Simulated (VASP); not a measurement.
# Al2Zn (P-3m1) in VASP: notebook

The runs below take Al2Zn through single point, with PBEsol.

Everything below comes from runs of VASP 6.6.1. Logs are shortened: lines on timing, memory, paths and dates and some standing lists are left out, and cuts for length are marked.

### Step 1. The cell of the first run

Symmetry: P-3m1, No. 164, trigonal system. Conventional cell: a = 3.011 Å, b = 3.011 Å, c = 5.959 Å, α = 90.00°, β = 90.00°, γ = 120.00°. Al (site symmetry 3m) is surrounded by 3 Al at 2.57 Å and 3 Zn at 2.67 Å. Around Zn (site symmetry -3m) lie 6 Al at 2.67 Å and 6 Zn at 3.01 Å.

The cell comes from a database or a generator and needn't be the stable form of this composition.

### Step 2. Single point, PBEsol

INCAR

```
SYSTEM = Al2Zn
ALGO     = Fast           ! electronic algorithm
EDIFF    = 1E-7           ! SCF threshold, eV
ENCUT    = 520            ! plane-wave cutoff, eV
GGA      = PS             ! functional
ISIF     = 2              ! what is computed and relaxed
ISMEAR   = 0              ! smearing method
LASPH    = .True.         ! aspherical terms in the spheres
LCHARG   = .False.        ! write CHGCAR
LREAL    = .False.        ! projectors in reciprocal space
LWAVE    = .False.        ! write WAVECAR
NBANDS   = 16             ! bands
NELM     = 80             ! most SCF steps
PREC     = Accurate       ! precision mode
SIGMA    = 0.15           ! smearing width, eV
```

KPOINTS

```
k-points
0
Gamma
  18 18 6
  0 0 0
```

POSCAR

```
Al2Zn
1.0
    3.0105569201      0.0000000000      0.0000000000
   -1.5052784601      2.6072187724      0.0000000000
    0.0000000000      0.0000000000      5.9590963677
Al Zn
2 1
Direct
    0.3333333333      0.6666666667      0.3411309415
    0.6666666667      0.3333333333      0.6588690585
    0.0000000000      0.0000000000      0.0000000000
```

Potentials or basis: VASP PAW PBE potentials, release 64 (Al, Zn).

Command:

```console
$ cat potpaw_PBE.64/Al/POTCAR potpaw_PBE.64/Zn/POTCAR > POTCAR
$ mpirun -np 1 vasp_std > vasp.out
```

OUTCAR:

```text
SYSTEM = Al2Zn
   EDIFF = 1E-7
   ENCUT = 520
   GGA = PS
   ISIF = 2
   ISMEAR = 0
   LASPH = .True.
   LREAL = .False.
   NELM = 80
   PREC = Accurate

 ion  position               nearest neighbor table
   1  0.333  0.667  0.341-   2 2.57   2 2.57   2 2.57   3 2.67   3 2.67   3 2.67
   2  0.667  0.333  0.659-   1 2.57   1 2.57   1 2.57   3 2.67   3 2.67   3 2.67
   3  0.000  0.000  0.000-   1 2.67   2 2.67   2 2.67   1 2.67   2 2.67   1 2.67

  LATTYP: Found a hexagonal cell.
 ALAT       =     3.0105569201
 C/A-ratio  =     1.9794000000

  Lattice vectors:

 A1 = (   3.0105569201,   0.0000000000,   0.0000000000)
 A2 = (  -1.5052784601,   2.6072187724,   0.0000000000)
 A3 = (   0.0000000000,   0.0000000000,   5.9590963677)

Analysis of symmetry for initial positions (statically):
=====================================================================
 Subroutine PRICEL returns:
 Original cell was already a primitive cell.

 Routine SETGRP: Setting up the symmetry group for a
 hexagonal supercell.

 Subroutine GETGRP returns: Found 12 space group operations
 (whereof 12 operations were pure point group operations)
 out of a pool of 24 trial point group operations.

The static configuration has the point symmetry D_3d.

Analysis of symmetry for dynamics (positions and initial velocities):
=====================================================================
 Subroutine PRICEL returns:
 Original cell was already a primitive cell.

 Routine SETGRP: Setting up the symmetry group for a
 hexagonal supercell.

 Subroutine GETGRP returns: Found 12 space group operations
 (whereof 12 operations were pure point group operations)
 out of a pool of 24 trial point group operations.

The dynamic configuration has the point symmetry D_3d.

 Subroutine INISYM returns: Found 12 space group operations
 (whereof 12 operations are pure point group operations),
 and found     1 'primitive' translations

----------------------------------------------------------------------------------------

                                     Primitive cell

  volume of cell :      46.7740

[... 82 lines left out ...]
   ISTART =      0    job   : 0-new  1-cont  2-samecut
   ICHARG =      2    charge: 1-file 2-atom 10-const
   ISPIN  =      1    spin polarized calculation?
   LNONCOLLINEAR =      F non collinear calculations
   LSORBIT =      F    spin-orbit coupling
   LASPH  =      T    aspherical Exc in radial PAW
   ENCUT  =  520.0 eV  38.22 Ry    6.18 a.u.   5.60  5.60 11.08*2*pi/ulx,y,z
   NELM   =     80;   NELMIN=  2; NELMDL= -5     # of ELM steps
   EDIFF  = 0.1E-06   stopping-criterion for ELM
   LREAL  =      F    real-space projection
   EDIFFG = 0.1E-05   stopping-criterion for IOM
   NSW    =      0    number of steps for IOM
   IBRION =     -1    ionic relax: 0-MD 1-quasi-New 2-CG
   NFREE  =      0    steps in history (QN), initial steepest desc. (CG)
   ISIF   =      2    stress and relaxation
   ISYM   =      2    0-nonsym 1-usesym 2-fastsym
   POTIM  = 0.5000    time-step for ionic-motion
   TEBEG  =    0.0;   TEEND  =   0.0 temperature during run
   PSTRESS=    0.0 pullay stress
   NELECT =      18.0000    total number of electrons
   NUPDOWN=      -1.0000    fix difference up-down
   EMIN   =  10.00;   EMAX   =-10.00  energy-range for DOS
   EFERMI =   0.00;   METHOD = LEGACY
   ISMEAR =     0;   SIGMA  =   0.15  broadening in eV -4-tet -1-fermi 0-gaus
   EFERMI_NEDOS =   21; number of points for ismear=-14 and -15
   IALGO  =     68    algorithm
   IMIX   =      4    mixing-type and parameters
     AMIX     =   0.40;   BMIX     =  1.00
     AMIX_MAG =   1.60;   BMIX_MAG =  1.00
  volume/ion in A,a.u.               =      15.59       105.22
  Fermi-wavevector in a.u.,A,eV,Ry     =   1.190778  2.250244 19.292408  1.417952
  Thomas-Fermi vector in A             =   2.326855
   LORBIT       =      0    0 simple, 1 ext, 2 COOP (PROOUT), +10 PAW based schemes
   GGA     = PS    functional components
   LHFCALC =     F    Hartree Fock is set to
   AEXX    =    0.0000 exact exchange contribution
   IVDW    =     0    specifies the selected vdW correction
   LEPSILON=     F    determine dielectric tensor
   LRPA    =     F    only Hartree local field effects (RPA)
 non-spin polarized calculation
 RMM-DIIS sequential band-by-band and
 Gauss-broadening in eV      SIGMA  =   0.15
  energy-cutoff  :      520.00
  volume of cell :       46.77
 maximum number of plane-waves:      1283
 NGX is ok and might be reduce to    24
   NGX = 11   NGY = 11   NGZ = 23

 number of electron      18.0000012 magnetization

 Free energy of the ion-electron system (eV)
  ---------------------------------------------------
  ext. energy  EPLUGINS =         0.00000000
  ---------------------------------------------------
  free energy    TOTEN  =        -9.46440044 eV

  energy without entropy =       -9.45126134  energy(sigma->0) =       -9.45783089

 E-fermi :   6.6661     XC(G=0): -10.8191

 val. band max:        6.6654244938   @ k =   0.4444   0.0556   0.0000
 cond. band min:       6.6677493611   @ k =  -0.2778  -0.3889   0.1667
 fundamental gap:      0.0023248673
 Fermi energy:         6.6660517654

 k-point     1 :       0.0000    0.0000    0.0000
  band No.  band energies     occupation
      1      -4.5791      2.00000
      2      -1.4364      2.00000
      3      -0.9833      2.00000
      4      -0.9833      2.00000
      5      -0.8115      2.00000
      6      -0.8115      2.00000
[... 433 lines left out ...]
      3      -1.1022      2.00000
      4      -0.9406      2.00000
      5      -0.6817      2.00000
      6       0.2599      2.00000
[... 8 lines left out ...]
     15      14.7373      0.00000
     16      16.2923      0.00000

 [... further k-points ...]
[... 5 lines left out ...]
  --------------------------------------------------------------------------------------
  -------------------------------------------------------------------------------------
  Total        0.1909811      0.1909811      3.1465686     -0.0000000     -0.0000000     -0.0000000
  in kB        6.5417838      6.5417838    107.7812130     -0.0000000     -0.0000000     -0.0000000
  external PRESSURE =      40.2882602 kB  Pullay stress =       0.0000000 kB

 VOLUME and BASIS-vectors are now :
 -----------------------------------------------------------------------------
  energy-cutoff  :      520.00
  volume of cell :       46.77
      direct lattice vectors                 reciprocal lattice vectors
     3.010556920  0.000000000  0.000000000     0.332164455  0.191775238  0.000000000
    -1.505278460  2.607218772  0.000000000     0.000000000  0.383550476  0.000000000
     0.000000000  0.000000000  5.959096368     0.000000000  0.000000000  0.167810678

 POSITION                                       TOTAL-FORCE (eV/Angst)
 -----------------------------------------------------------------------------------
     -0.00000      1.73815      2.03283         0.000000     -0.000000     -1.409871
      1.50528      0.86907      3.92626         0.000000      0.000000      1.409871
      0.00000      0.00000      0.00000        -0.000000      0.000000      0.000000
 -----------------------------------------------------------------------------------
    total drift:                               -0.000000     -0.000000     -0.000000

  FREE ENERGIE OF THE ION-ELECTRON SYSTEM (eV)
  ---------------------------------------------------
  free  energy   TOTEN  =        -9.4644004379 eV

  energy  without entropy=       -9.4512613380  energy(sigma->0) =       -9.45783089
```

Wall time 58 s (1 thread of Intel Xeon 6975P-C (Granite Rapids), shared host); peak memory 0.27 GiB.

What came out:

```yaml
Free_energy: -9.4644 eV
Pressure: 4.0 GPa
Largest_force: 1.410 eV/Å
Band_gap_on_the_k_mesh: none (metal or under the smearing width)
```

Forces on the atoms (eV/Å):
```
Al   0.000  0.000 -1.410
Al   0.000  0.000  1.410
Zn   0.000  0.000  0.000
```

Caveat: the PAW data sets were made with another functional, which shifts forces and pressure a little.

### Step 3. Single point, PBEsol

INCAR

```
PREC = Accurate ; ENCUT = 520
EDIFF = 1E-6 ; ISMEAR = 0
SIGMA = 0.15 ; LREAL = False
LASPH = True ; NELM = 80
ALGO = Fast ; ISIF = 2
LWAVE = False ; LCHARG = False
GGA = PS ; NBANDS = 16
```

KPOINTS

```
Automatic mesh
0
Gamma
  18 18 6
```

POSCAR

```
Al2Zn
1.0
    2.7353070353      0.0000000000      0.0000000000
   -1.3676535177      2.3688453797      0.0000000000
    0.0000000000      0.0000000000      7.2187487970
Al Zn
2 1
Direct
    0.3333333333      0.6666666667      0.3652385637
    0.6666666667      0.3333333333      0.6347614363
    0.0000000000      0.0000000000      0.0000000000
```

Potentials or basis: VASP PAW PBE potentials, release 64 (Al, Zn).

Command:

```console
$ cat potpaw_PBE.64/Al/POTCAR potpaw_PBE.64/Zn/POTCAR > POTCAR
$ mpirun -np 1 vasp_std > vasp.out
```

OUTCAR:

```text
PREC = Accurate
   ENCUT = 520
   EDIFF = 1E-6
   ISMEAR = 0
   LREAL = False
   LASPH = True
   NELM = 80
   ISIF = 2
   GGA = PS

 ion  position               nearest neighbor table
   1  0.333  0.667  0.365-   2 2.51   2 2.51   2 2.51   3 3.07   3 3.07   3 3.07
   2  0.667  0.333  0.635-   1 2.51   1 2.51   1 2.51   3 3.07   3 3.07   3 3.07
   3  0.000  0.000  0.000-   1 3.07   2 3.07   2 3.07   1 3.07   2 3.07   1 3.07

  LATTYP: Found a hexagonal cell.
 ALAT       =     2.7353070353
 C/A-ratio  =     2.6391000001

  Lattice vectors:

 A1 = (   2.7353070353,   0.0000000000,   0.0000000000)
[... 641 lines left out ...]
     15      14.1181      0.00000
     16      14.4503      0.00000

 [... further k-points ...]
[... 5 lines left out ...]
  --------------------------------------------------------------------------------------
  -------------------------------------------------------------------------------------
  Total        1.8335819      1.8335819      2.1966031     -0.0000000      0.0000000      0.0000000
  in kB       62.8067271     62.8067271     75.2415020     -0.0000000      0.0000000      0.0000000
  external PRESSURE =      66.9516521 kB  Pullay stress =       0.0000000 kB

 VOLUME and BASIS-vectors are now :
 -----------------------------------------------------------------------------
  energy-cutoff  :      520.00
  volume of cell :       46.77
      direct lattice vectors                 reciprocal lattice vectors
     2.735307035  0.000000000  0.000000000     0.365589671  0.211073295  0.000000000
    -1.367653518  2.368845380  0.000000000     0.000000000  0.422146590  0.000000000
     0.000000000  0.000000000  7.218748797     0.000000000  0.000000000  0.138528162

 POSITION                                       TOTAL-FORCE (eV/Angst)
 -----------------------------------------------------------------------------------
     -0.00000      1.57923      2.63657         0.000000      0.000000     -2.652082
      1.36765      0.78962      4.58218         0.000000     -0.000000      2.652082
      0.00000      0.00000      0.00000        -0.000000      0.000000      0.000000
 -----------------------------------------------------------------------------------
    total drift:                               -0.000000      0.000000      0.000000

  FREE ENERGIE OF THE ION-ELECTRON SYSTEM (eV)
  ---------------------------------------------------
  free  energy   TOTEN  =        -9.1164773707 eV

  energy  without entropy=       -9.1034795731  energy(sigma->0) =       -9.10997847
```

stdout:

```text
POSCAR found type information on POSCAR AlZn
 POSCAR found :  2 types and       3 ions
 scaLAPACK will be used
 -----------------------------------------------------------------------------
|                                                                             |
|                                                                             |
|     You enforced a specific xc type in the INCAR file but a different       |
|     I HOPE YOU KNOW WHAT YOU ARE DOING!                                     |
|                                                                             |
 -----------------------------------------------------------------------------

 LDA part: xc-table for (Slater+PW92), standard interpolation
 POSCAR, INCAR and KPOINTS ok, starting setup
 FFT: planning ... GRIDC
 FFT: planning ... GRID_SOFT
 FFT: planning ... GRID
 WAVECAR not read
 entering main loop
WARNING in EDDRMM: call to ZHEGV failed, returncode =   8  4     16
```

Run time: 56 s. Hardware: 1 thread of Intel Xeon 6975P-C (Granite Rapids), shared host; peak memory 0.26 GiB.

What came out:

```yaml
Free_energy: -9.1165 eV
Pressure: 6.7 GPa
Largest_force: 2.652 eV/Å
Band_gap_on_the_k_mesh: none (metal or under the smearing width)
```

Forces in eV/Å, atoms in the order of the input:
```
Al   0.000  0.000 -2.652
Al   0.000  0.000  2.652
Zn   0.000  0.000  0.000
```

Caveat: the PAW data sets were made with another functional, which shifts forces and pressure a little.

### Step 4. Single point, PBEsol

INCAR

```
SYSTEM = Al2Zn
PREC = Accurate
ENCUT = 520
EDIFF = 1E-6
ISMEAR = 0
SIGMA = 0.15
LREAL = .False.
LASPH = .True.
NELM = 100
ALGO = Fast
ISIF = 2
LWAVE = .False.
LCHARG = .False.
GGA = PS
NBANDS = 16
```

KPOINTS

```
Automatic mesh
0
Gamma
  18 18 6
  0 0 0
```

POSCAR

```
Al2Zn
1.0
    3.0105569201      0.0000000000      0.0000000000
   -1.5052784601      2.6072187724      0.0000000000
    0.0000000000      0.0000000000      5.9590963677
Al Zn
2 1
Direct
    0.3333333333      0.6666666667      0.2929301589
    0.6666666667      0.3333333333      0.7070698411
    0.0000000000      0.0000000000      0.0000000000
```

Command:

```console
$ cat potpaw_PBE.64/Al/POTCAR potpaw_PBE.64/Zn/POTCAR > POTCAR
$ mpirun -np 1 vasp_std > vasp.out
```

It took 48 s on 1 thread of Intel Xeon 6975P-C (Granite Rapids), shared host; peak memory 0.27 GiB.

It converged, with:

| Property | Result |
| --- | --- |
| Free energy | -9.1286 eV |
| Pressure | 7.4 GPa |
| Largest force | 2.150 eV/Å |
| Band gap on the k mesh | none (metal or under the smearing width) |

Forces on the atoms (eV/Å):
```
Al   0.000  0.000  2.150
Al   0.000  0.000 -2.150
Zn   0.000  0.000  0.000
```

Stress tensor (GPa, compression positive):
```
 5.28  0.00  0.00
 0.00  5.28  0.00
 0.00  0.00 11.60
```

Levels at points of the mesh, in eV from the Fermi level:
| k point | band 7 | band 8 | band 9 | band 10 | band 11 | band 12 |
| --- | --- | --- | --- | --- | --- | --- |
| (0.00, 0.00, 0.00) | -7.49 | -6.27 | 4.34 | 6.12 | 8.44 | 8.44 |
| (0.50, 0.00, 0.00) | -5.37 | -2.71 | -1.62 | -0.95 | -0.44 | 3.72 |
| (0.00, 0.00, 0.50) | -8.16 | -2.53 | -0.84 | 8.92 | 8.92 | 9.86 |
| (0.50, 0.00, 0.50) | -4.79 | -4.48 | -3.83 | 2.52 | 3.44 | 3.76 |

Caveat: the PAW data sets were made with another functional, which shifts forces and pressure a little.

(Continued in part 2 of 2.)
